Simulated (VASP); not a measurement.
# TeRh (P6_3/mmc) in VASP: notebook, part 2 of 2

VASP 6.6.1.

## (3) Relaxation of cell and atoms, PBEsol

This run uses another cell than the first one, of 20.35 Å³/atom, 1.044 times its volume.

INCAR reads:

```
SYSTEM = TeRh
PREC     = Accurate       ! precision mode
ENCUT    = 600            ! plane-wave cutoff, eV
EDIFF    = 1E-7           ! SCF threshold, eV
ISMEAR   = 0              ! smearing method
SIGMA    = 0.1            ! smearing width, eV
LREAL    = .False.        ! projectors in reciprocal space
LASPH    = .True.         ! aspherical terms in the spheres
NELM     = 100            ! most SCF steps
ALGO     = Normal         ! electronic algorithm
ISIF     = 3              ! what is computed and relaxed
LWAVE    = .False.        ! write WAVECAR
LCHARG   = .False.        ! write CHGCAR
GGA      = PS             ! functional
IBRION   = 2              ! ionic algorithm
NSW      = 70             ! ionic steps
EDIFFG   = -0.005         ! ionic threshold
```

KPOINTS reads:

```
Automatic mesh
0
Gamma
  12 12 8
  0 0 0
```

POSCAR reads:

```
TeRh
1.0
    4.0620973361      0.0000000000      0.0000000000
   -2.0310486680      3.5178794857      0.0000000000
    0.0000000000      0.0000000000      5.6961396700
Te Rh
2 2
Direct
    0.3333333333      0.6666666667      0.2500000000
    0.6666666667      0.3333333333      0.7500000000
    0.0000000000      0.0000000000      0.0000000000
    0.0000000000      0.0000000000      0.5000000000
```

Potentials or basis: VASP PAW PBE potentials, release 64 (Te, Rh_pv).

The run is started by

```console
> cat potpaw_PBE.64/Te/POTCAR potpaw_PBE.64/Rh_pv/POTCAR > POTCAR
> mpirun -np 1 vasp_std > vasp.out
```

OUTCAR:

```text
SYSTEM = TeRh
   PREC = Accurate
   ENCUT = 600
   EDIFF = 1E-7
   ISMEAR = 0
   LREAL = .False.
   LASPH = .True.
   NELM = 100
   ISIF = 3
   GGA = PS
   IBRION = 2
   NSW = 70
   EDIFFG = -0.005

 ion  position               nearest neighbor table
   1  0.333  0.667  0.250-   3 2.74   4 2.74   3 2.74   4 2.74   3 2.74   4 2.74
   2  0.667  0.333  0.750-   3 2.74   4 2.74   3 2.74   4 2.74   3 2.74   4 2.74
   3  0.000  0.000  0.000-   1 2.74   2 2.74   1 2.74   2 2.74   2 2.74   1 2.74   4 2.85   4 2.85

   4  0.000  0.000  0.500-   1 2.74   2 2.74   1 2.74   2 2.74   2 2.74   1 2.74   3 2.85   3 2.85

  LATTYP: Found a hexagonal cell.
 ALAT       =     4.0620973361
 C/A-ratio  =     1.4022656767

  Lattice vectors:

 A1 = (   4.0620973361,   0.0000000000,   0.0000000000)
 A2 = (  -2.0310486680,   3.5178794857,   0.0000000000)
 A3 = (   0.0000000000,   0.0000000000,   5.6961396700)

Analysis of symmetry for initial positions (statically):
=====================================================================
 Subroutine PRICEL returns:
 Original cell was already a primitive cell.

 Routine SETGRP: Setting up the symmetry group for a
 hexagonal supercell.

 Subroutine GETGRP returns: Found 24 space group operations
 (whereof 12 operations were pure point group operations)
 out of a pool of 24 trial point group operations.

The static configuration has the point symmetry D_3d.
 The point group associated with its full space group is D_6h.

Analysis of symmetry for dynamics (positions and initial velocities):
=====================================================================
 Subroutine PRICEL returns:
 Original cell was already a primitive cell.

 Routine SETGRP: Setting up the symmetry group for a
 hexagonal supercell.

 Subroutine GETGRP returns: Found 24 space group operations
 (whereof 12 operations were pure point group operations)
 out of a pool of 24 trial point group operations.

The dynamic configuration has the point symmetry D_3d.
 The point group associated with its full space group is D_6h.

 Subroutine INISYM returns: Found 24 space group operations
 (whereof 12 operations are pure point group operations),
 and found     1 'primitive' translations

----------------------------------------------------------------------------------------

                                     Primitive cell

  volume of cell :      81.3977

  direct lattice vectors                    reciprocal lattice vectors
     4.062097336  0.000000000  0.000000000     0.246178247  0.142131077  0.000000000
    -2.031048668  3.517879486  0.000000000     0.000000000  0.284262154  0.000000000
     0.000000000  0.000000000  5.696139670     0.000000000  0.000000000  0.175557493

  length of vectors
     4.062097336  4.062097336  5.696139670     0.284262154  0.284262154  0.175557493

  position of ions in fractional coordinates (direct lattice)
     0.333333333  0.666666667  0.250000000
     0.666666667  0.333333333  0.750000000
     0.000000000  0.000000000  0.000000000
     0.000000000  0.000000000  0.500000000

  ion indices of the primitive-cell ions
   primitive index   ion index
                 1           1
                 2           2
                 3           3
                 4           4

----------------------------------------------------------------------------------------

 KPOINTS: Automatic mesh

Automatic generation of k-mesh.
 Grid dimensions read from file:
 generate k-points for:   12   12    8

 Generating k-lattice:

  Cartesian coordinates                     Fractional coordinates (reciprocal lattice)
     0.020514854  0.011844256  0.000000000     0.083333333  0.000000000  0.000000000
     0.000000000  0.023688513  0.000000000     0.000000000  0.083333333  0.000000000
     0.000000000  0.000000000  0.021944687     0.000000000  0.000000000  0.125000000

  Length of vectors
     0.023688513  0.023688513  0.021944687

  Shift w.r.t. Gamma in fractional coordinates (k-lattice)
     0.000000000  0.000000000  0.000000000

 Subroutine IBZKPT returns following result:
 ===========================================

 Found     95 irreducible k-points:

 Following reciprocal coordinates:
            Coordinates               Weight
  0.000000  0.000000  0.000000      1.000000
  0.083333 -0.000000  0.000000      6.000000
  0.166667 -0.000000  0.000000      6.000000
  0.250000 -0.000000  0.000000      6.000000
  0.333333 -0.000000  0.000000      6.000000
  0.416667 -0.000000  0.000000      6.000000
[... 16 lines left out ...]
  0.250000 -0.000000  0.125000     12.000000
  0.333333 -0.000000  0.125000     12.000000
 [... further k-points ...]
   k-points           NKPTS =     95   k-points in BZ     NKDIM =     95   number of bands    NBANDS=     25
   number of dos      NEDOS =    301   number of ions     NIONS =      4
   total plane-waves  NPLWV =  49152
   dimension x,y,z NGX =    32 NGY =   32 NGZ =   48
   dimension x,y,z NGXF=    64 NGYF=   64 NGZF=   96
   ions per type =               2   2
   NGX,Y,Z   is equivalent  to a cutoff of  13.10, 13.10, 14.01 a.u.
   NGXF,Y,Z  is equivalent  to a cutoff of  26.19, 26.19, 28.02 a.u.
 SYSTEM =  TeRh
   PREC   = accura    normal or accurate (medium, high low for compatibility)
   ISTART =      0    job   : 0-new  1-cont  2-samecut
   ICHARG =      2    charge: 1-file 2-atom 10-const
   ISPIN  =      1    spin polarized calculation?
   LNONCOLLINEAR =      F non collinear calculations
   LSORBIT =      F    spin-orbit coupling
   LASPH  =      T    aspherical Exc in radial PAW
   ENCUT  =  600.0 eV  44.10 Ry    6.64 a.u.   8.11  8.11 11.38*2*pi/ulx,y,z
   NELM   =    100;   NELMIN=  2; NELMDL= -5     # of ELM steps
   EDIFF  = 0.1E-06   stopping-criterion for ELM
   LREAL  =      F    real-space projection
   EDIFFG = -.5E-02   stopping-criterion for IOM
   NSW    =     70    number of steps for IOM
   IBRION =      2    ionic relax: 0-MD 1-quasi-New 2-CG
   NFREE  =      1    steps in history (QN), initial steepest desc. (CG)
   ISIF   =      3    stress and relaxation
   ISYM   =      2    0-nonsym 1-usesym 2-fastsym
   POTIM  = 0.5000    time-step for ionic-motion
   TEBEG  =    0.0;   TEEND  =   0.0 temperature during run
   PSTRESS=    0.0 pullay stress
   NELECT =      42.0000    total number of electrons
   NUPDOWN=      -1.0000    fix difference up-down
   EMIN   =  10.00;   EMAX   =-10.00  energy-range for DOS
   EFERMI =   0.00;   METHOD = LEGACY
   ISMEAR =     0;   SIGMA  =   0.10  broadening in eV -4-tet -1-fermi 0-gaus
   EFERMI_NEDOS =   21; number of points for ismear=-14 and -15
   IALGO  =     38    algorithm
   IMIX   =      4    mixing-type and parameters
     AMIX     =   0.40;   BMIX     =  1.00
     AMIX_MAG =   1.60;   BMIX_MAG =  1.00
  volume/ion in A,a.u.               =      20.35       137.32
  Fermi-wavevector in a.u.,A,eV,Ry     =   1.313068  2.481339 23.458460  1.724148
  Thomas-Fermi vector in A             =   2.443417
   LORBIT       =      0    0 simple, 1 ext, 2 COOP (PROOUT), +10 PAW based schemes
   GGA     = PS    functional components
   LHFCALC =     F    Hartree Fock is set to
   AEXX    =    0.0000 exact exchange contribution
   IVDW    =     0    specifies the selected vdW correction
   LEPSILON=     F    determine dielectric tensor
   LRPA    =     F    only Hartree local field effects (RPA)
 conjugate gradient relaxation of ions
 non-spin polarized calculation
 Gauss-broadening in eV      SIGMA  =   0.10
  energy-cutoff  :      600.00
  volume of cell :       81.40
 maximum number of plane-waves:      2741
   NGX = 17   NGY = 17   NGZ = 23

--------------------------------------- Ionic step        1  -------------------------------------------

 number of electron      42.0000005 magnetization

 Free energy of the ion-electron system (eV)
  ---------------------------------------------------
  ext. energy  EPLUGINS =         0.00000000
  ---------------------------------------------------
  free energy    TOTEN  =       -24.58634287 eV

  energy without entropy =      -24.57065060  energy(sigma->0) =      -24.57849673

 E-fermi :   9.7340     XC(G=0): -11.6144

 val. band max:        9.7286302694   @ k =   0.0833   0.0833   0.2500
 cond. band min:       9.7423442990   @ k =   0.3333  -0.0000   0.0000
 fundamental gap:      0.0137140296
 Fermi energy:         9.7339948701

 k-point     1 :       0.0000    0.0000    0.0000
  band No.  band energies     occupation
      1     -36.5431      2.00000
      2     -36.3631      2.00000
      3     -36.3631      2.00000
      4     -36.3399      2.00000
      5     -36.3399      2.00000
      6     -36.3157      2.00000
[... 888 lines left out ...]
  energy  without entropy=      -24.6388685122  energy(sigma->0) =      -24.64597787

--------------------------------------- Ionic step        7  -------------------------------------------

 number of electron      42.0000002 magnetization

 Free energy of the ion-electron system (eV)
  ---------------------------------------------------
  ext. energy  EPLUGINS =         0.00000000
  ---------------------------------------------------
  free energy    TOTEN  =       -24.65308904 eV

  energy without entropy =      -24.63886948  energy(sigma->0) =      -24.64597926

 E-fermi :  10.4769     XC(G=0): -11.8444

 val. band max:       10.4629170093   @ k =   0.3333   0.0833   0.0000
 cond. band min:      10.4896661798   @ k =   0.3333   0.0833   0.5000
 fundamental gap:      0.0267491705
 Fermi energy:        10.4768723413

 k-point     1 :       0.0000    0.0000    0.0000
  band No.  band energies     occupation
      1     -35.9644      2.00000
      2     -35.7682      2.00000
      3     -35.7682      2.00000
      4     -35.7399      2.00000
      5     -35.7399      2.00000
      6     -35.6912      2.00000
[... 694 lines left out ...]
  FREE ENERGIE OF THE ION-ELECTRON SYSTEM (eV)
  ---------------------------------------------------
  free  energy   TOTEN  =       -24.6530890368 eV

  energy  without entropy=      -24.6388694765  energy(sigma->0) =      -24.64597926

 reached required accuracy - stopping structural energy minimisation
```

Run time: 21 min. Hardware: 1 thread of Oxide Virtual Turin-like, shared host; peak memory 0.34 GiB.

Results:

- Free energy: -24.6531 eV
- Relaxed volume: 19.47 Å³/atom
- Relaxed cell: a = 4.006 Å, b = 4.006 Å, c = 5.601 Å, α = 90.00°, β = 90.00°, γ = 120.00°
- Space group after relaxing (to 0.05 Å): P6_3/mmc (No. 194)
- Energy gained by relaxing: 16.7 meV/atom
- Ionic steps: 7
- Pressure after relaxing: 0.0 GPa
- Band gap on the k mesh: zero (band 21 reaches 12.17 eV, above the bottom of band 22 at 9.37 eV)

Step by step:
| step | energy change (eV) | largest force (eV/Å) | pressure (GPa) | volume (Å³) |
| --- | --- | --- | --- | --- |
| 1 | 0.0000 | 0.0000 | -5.75 | 81.40 |
| 2 | 0.0852 | 0.0000 | 10.84 | 73.09 |
| 3 | -0.0667 | 0.0000 | -0.10 | 77.92 |
| 4 | -0.0667 | 0.0000 | 0.03 | 77.86 |
| 5 | -0.0667 | 0.0000 | 0.03 | 77.86 |
| 6 | -0.0667 | 0.0000 | 0.03 | 77.86 |
| 7 | -0.0667 | 0.0000 | 0.03 | 77.86 |

Final structure:
```
CELL_PARAMETERS angstrom
4.00635 0.00000 0.00000
-2.00317 3.46960 0.00000
0.00000 0.00000 5.60135
ATOMIC_POSITIONS crystal
Te 0.33333 0.66667 0.25000
Te 0.66667 0.33333 0.75000
Rh 0.00000 0.00000 0.00000
Rh 0.00000 0.00000 0.50000
```

Levels at points of the mesh, in eV from the Fermi level:
```tsv
k point	band 19	band 20	band 21	band 22	band 23	band 24
(0.00, 0.00, 0.00)	-1.05	-1.05	0.46	1.01	2.36	3.04
(0.50, 0.00, 0.00)	-1.61	-1.31	-1.23	-0.36	2.03	3.27
(0.00, 0.00, 0.50)	-1.39	-1.39	1.70	1.70	1.70	1.70
(0.50, 0.00, 0.50)	-1.88	-1.88	0.23	0.23	1.47	1.47
```

Caveat: the PAW data sets were made with another functional, which shifts forces and pressure a little; spin-orbit coupling is left out, which moves the levels of the heavy elements.
